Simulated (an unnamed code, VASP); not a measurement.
# Cross-check of ZrS2 between VASP and the unnamed code, part 2 of 2

One calculation is typed for both programs; each brings its own data sets. How far apart do they land? The structure shown is the start of the unnamed-code relaxation below; VASP solves that cell, so the two are compared at the walk's first step.

VASP 6.6.1 and the unnamed code.

So far. Step 3 (VASP: single point, PBEsol, start cell, pair 1): The run ends at a pressure of 3.17 GPa, with forces up to 0.40 eV/Å.

## (6) VASP: single point, PBEsol, start cell, pair 2

Level of this step: PBEsol; plane waves and PAW (Zr_sv, S) (VASP).

The same cell, functional and mesh now go to VASP, with its own data sets.

INCAR reads:

```
SYSTEM = ZrS2
PREC = Accurate
ENCUT = 400
EDIFF = 1E-06
NELM = 120
ISMEAR = 0
SIGMA = 0.01
LREAL = .FALSE.
ALGO = Normal
GGA = PS
NBANDS = 18
LASPH = .TRUE.
LORBIT = 11
LWAVE = .FALSE.
LCHARG = .FALSE.
ISIF = 2
GGA_COMPAT = .FALSE.
EFERMI = MIDGAP
KPAR = 2
```

POSCAR reads:

```
ZrS2
1.0
    3.6641210000      0.0000000000      0.0000000000
   -1.8320600000      3.1732220000      0.0000000000
    0.0000000000      0.0000000000      5.9437160000
Zr S
1 2
Direct
    0.0000000000      0.0000000000      0.0000000000
    0.6666665372      0.3333334384      0.7531456752
    0.3333331898      0.6666665616      0.2468543248
```

KPOINTS reads:

```
Automatic mesh
0
Gamma
9 9 6
0 0 0
```

The projector-augmented-wave data sets are Zr_sv and S (PBE family, release 64).

Command:

```bash
$ mpirun -np 2 vasp_std
```

Numbers of over 12 decimals in the logs are rounded to 6 here.

The program printed:

```text
[banner, memory and clock lines left out]
running    2 mpi-ranks, on    1 nodes
[...]
[... a notice as in an earlier step ...]

 LDA part: xc-table for (Slater+PW92), standard interpolation
 POSCAR, INCAR and KPOINTS ok, starting setup
[...]
entering main loop
       N       E                     dE             d eps       ncg     rms          rms(c)
DAV:   1     0.144445261765E+03    0.14445E+03   -0.10510E+04  2232   0.101E+03
DAV:   2    -0.160176573935E+02   -0.16046E+03   -0.15749E+03  2940   0.260E+02
DAV:   3    -0.243739585327E+02   -0.83563E+01   -0.83201E+01  3718   0.554E+01
DAV:   4    -0.245729024067E+02   -0.19894E+00   -0.19880E+00  3204   0.726E+00
[...]
DAV:  12    -0.225427483132E+02   -0.12643E-04   -0.74258E-05  2764   0.477E-02    0.393E-02
DAV:  13    -0.225427458136E+02    0.24995E-05   -0.83482E-06  2878   0.154E-02    0.132E-02
DAV:  14    -0.225427458175E+02   -0.38226E-08   -0.67518E-07  1706   0.467E-03
   1 F= -.22542746E+02 E0= -.22542746E+02  d E =0.000000E+00
```

OUTCAR, selected parts (step 6):

```text
  Total       -1.2344621     -1.2344622     -1.0329785     -0.0000002     -0.0000000      0.0000000
  in kB      -28.6193682    -28.6193706    -23.9482366     -0.0000045     -0.0000000      0.0000000
  external PRESSURE =     -27.0623251 kB  Pullay stress =       0.0000000 kB

 POSITION                                       TOTAL-FORCE (eV/Angst)
 -----------------------------------------------------------------------------------
      0.00000      0.00000      0.00000         0.000000      0.000000      0.000000
      1.83206      1.05774      4.47648        -0.000000      0.000000      0.323147
     -0.00000      2.11548      1.46723         0.000000      0.000000     -0.323147
 -----------------------------------------------------------------------------------
    total drift:                                0.000515     -0.000000     -0.000000

  FREE ENERGIE OF THE ION-ELECTRON SYSTEM (eV)
  ---------------------------------------------------
  free  energy   TOTEN  =       -22.5427458175 eV

  energy  without entropy=      -22.5427458175  energy(sigma->0) =      -22.54274582

[... 1 part as in an earlier step ...]

[... 2 further parts left out ...]
[key lines of the parts left out:]
E-fermi :   4.8492
```

The run ends at a pressure of -2.71 GPa, with forces up to 0.32 eV/Å.

## (7) Comparison

Forces (eV/Å; atoms numbered as in POSCAR):

```tsv
atom	unnamed code x, y, z	VASP x, y, z
Zr1	0.000, 0.000, 0.000	0.000, 0.000, 0.000
S2	0.000, 0.000, 0.340	0.000, 0.000, 0.323
S3	0.000, 0.000, -0.340	0.000, 0.000, -0.323
```

The forces differ by 7.8 meV/Å r.m.s., which is 5.1 % of the r.m.s. force of 0.152 eV/Å (both taken over all components).

## (8) the unnamed code: relaxation, PBEsol

The two programs are compared at the cell with which this relaxation starts, whose forces are those of its first step. The cell compared in this pair holds 70.45 Å³, against 69.11 Å³ for the pair before.

The structure compared here is the start of the unnamed-code relaxation; VASP solves that cell, so the two are compared at the walk's first step.

input.yaml reads:

```yaml
crystal:
  lattice:
    - [3.6876847885, 0.0, 0.0]
    - [-1.8438423942, 3.193628708, 0.0]
    - [0.0, 0.0, 5.9819405777]
  atoms:
    - { symbol: Zr, position: [0.0, 0.0, 0.0] }
    - { symbol: S, position: [0.6666666667, 0.3333333333, 0.7531456737] }
    - { symbol: S, position: [0.3333333333, 0.6666666667, 0.2468543263] }
kpoints:
  mp_grid: { grid: [9, 9, 6] }
hamiltonian:
  xc: pbesol
  pseudopotentials: { kind: paw, paw: { folder: soft_1 }, xc_functional: pbe }
scf:
  occupations: { method: fixed }
  lower_state_search: "off"
output:
  forces: true
  stress: true
  eigenvalues: true
relax:
  adjacent_minimum: "off"
  f_tol: 0.001
  max_steps: 60
  cell: { stress_tol: 0.01, fix: [volume] }
```

Command:

```bash
$ dft run input.yaml --threads 18 --pin off --max-ram 92160MiB --backend cuda --events-out ev --progress --plain --runs-dir out --max-vram 78GiB
```

The program printed:

```text
[...]
Crystal: 3 atoms, lattice volume = 70.450 Å³
Basis set: ecut = 420 eV, 1387 PW (Γ), exchange–correlation on 50×50×80 points (8 copies of the dense FFT grid, shifted against one another)
Bands: 16, of which v1, the nominal top of the filled ones, is band 12 counted from 1 (11 counted from 0)
Symmetry: 12 space group operations
[...]
--- Relaxed structure (5 steps of the walk, 4 accepted, 1 SCFs on fresh bases) ---
[...]
cell:  # Å, volume = 70.4499 Å³
    - [3.639775, -2.8492445256391742e-11, -1.5557690016111544e-18]
    - [-1.819888, 3.152138, 1.5557690015970806e-18]
    - [-2.5236749489088274e-18, 1.4570444110996058e-18, 6.140455]
  atoms:
    - { symbol: Zr, position: [0, 0, 0.0] }
    - { symbol: S, position: [0.666667, 0.333333, 0.764062] }
    - { symbol: S, position: [0.333333, 0.666667, 0.235938] }
[key lines of the parts left out:]
SCF converged after 9 iterations
Free energy (F): -5903.170197 eV
Fermi energy:    6.439861 eV
P = ⅓ Tr σ = -0.4943 GPa (-4.943 kbar)
```

Run time: 4.2 s. Hardware: 1 × NVIDIA GB200 (shared by up to 2 runs) with 18 threads of Arm Neoverse V2, shared host; peak memory 1.2 GiB.

## (9) VASP: single point, PBEsol, start cell, pair 3

The same cell, functional and mesh now go to VASP, with its own data sets.

INCAR is that of step 6.

POSCAR reads:

```
ZrS2
1.0
    3.6876850000      0.0000000000      0.0000000000
   -1.8438420000      3.1936290000      0.0000000000
    0.0000000000      0.0000000000      5.9819410000
Zr S
1 2
Direct
    0.0000000000      0.0000000000      0.0000000000
    0.6666664859      0.3333333333      0.7531456763
    0.3333332429      0.6666666667      0.2468543237
```

KPOINTS is that of step 6.

Command:

```bash
$ mpirun -np 2 vasp_std
```

The program printed:

```text
[... set-up lines as in an earlier step ...]
 entering main loop
       N       E                     dE             d eps       ncg     rms          rms(c)
DAV:   1     0.143563336766E+03    0.14356E+03   -0.10339E+04  2232   0.100E+03
DAV:   2    -0.163710575707E+02   -0.15993E+03   -0.15660E+03  2938   0.261E+02
DAV:   3    -0.244214565118E+02   -0.80504E+01   -0.80192E+01  3662   0.542E+01
DAV:   4    -0.246085105127E+02   -0.18705E+00   -0.18689E+00  3180   0.717E+00
[...]
DAV:  12    -0.225140822955E+02   -0.15086E-04   -0.75119E-05  2696   0.472E-02    0.381E-02
DAV:  13    -0.225140792195E+02    0.30760E-05   -0.67509E-06  2850   0.137E-02    0.141E-02
DAV:  14    -0.225140793249E+02   -0.10536E-06   -0.63212E-07  1650   0.450E-03
   1 F= -.22514079E+02 E0= -.22514079E+02  d E =0.000000E+00
```

Parts of OUTCAR (step 9):

```text
  Total       -1.9961398     -1.9961399     -1.6813870     -0.0000003      0.0000000     -0.0000000
  in kB      -45.3963701    -45.3963732    -38.2382366     -0.0000071      0.0000000     -0.0000000
  external PRESSURE =     -43.0103266 kB  Pullay stress =       0.0000000 kB

 POSITION                                       TOTAL-FORCE (eV/Angst)
 -----------------------------------------------------------------------------------
      0.00000      0.00000      0.00000        -0.000000      0.000000      0.000000
      1.84384      1.06454      4.50527        -0.000000     -0.000000      0.530683
     -0.00000      2.12909      1.47667         0.000000      0.000000     -0.530683
 -----------------------------------------------------------------------------------
    total drift:                                0.000517     -0.000000     -0.000000

  FREE ENERGIE OF THE ION-ELECTRON SYSTEM (eV)
  ---------------------------------------------------
  free  energy   TOTEN  =       -22.5140793249 eV

  energy  without entropy=      -22.5140793249  energy(sigma->0) =      -22.51407932

[... 1 part as in an earlier step ...]

[... 2 further parts left out ...]
[key lines of the parts left out:]
E-fermi :   4.6634
```

The run ends at a pressure of -4.30 GPa, with forces up to 0.53 eV/Å.

## (10) Differences

Forces (eV/Å; atoms numbered as in POSCAR):

```tsv
atom	unnamed code x, y, z	VASP x, y, z
Zr1	0.000, 0.000, 0.000	0.000, 0.000, 0.000
S2	0.000, 0.000, 0.547	0.000, 0.000, 0.531
S3	0.000, 0.000, -0.547	0.000, 0.000, -0.531
```

The forces differ by 7.5 meV/Å r.m.s., which is 3.0 % of the r.m.s. force of 0.250 eV/Å (both taken over all components).

## (11) Results

| Quantity | Value |
| --- | --- |
| r.m.s. force difference (single point, PBEsol, start cell, pair 1) | 8.3 meV/Å |
| r.m.s. force difference (single point, PBEsol, start cell, pair 2) | 7.8 meV/Å |
| r.m.s. force difference (single point, PBEsol, start cell, pair 3) | 3.0 % of the r.m.s. force |

What this shows: The r.m.s. force difference is 3.0 % of the r.m.s. force (single point, PBEsol, start cell, pair 3), at about the 3 % picked in this series as the mark of a large difference. 4 further pairs of this series are not shown here. Such differences can come from data sets, numerical settings and the points named under the comparisons, not from the functional's error against experiment.

[Lines on the potential files, build, host, timing and source positions are cut from VASP's logs without a mark.]

[Logs are printed without paths, hosts, clocks, repeated set-up lines and the standing remarks that a program may print on its own settings, such as how far it seeks lower states.]

[Hosts, paths, dates, database ids (printed as entryN), source tags and the programs' standing remarks are cut or masked in the printed files.]

[VASP runs that did not converge can be left out without a line of their own.]
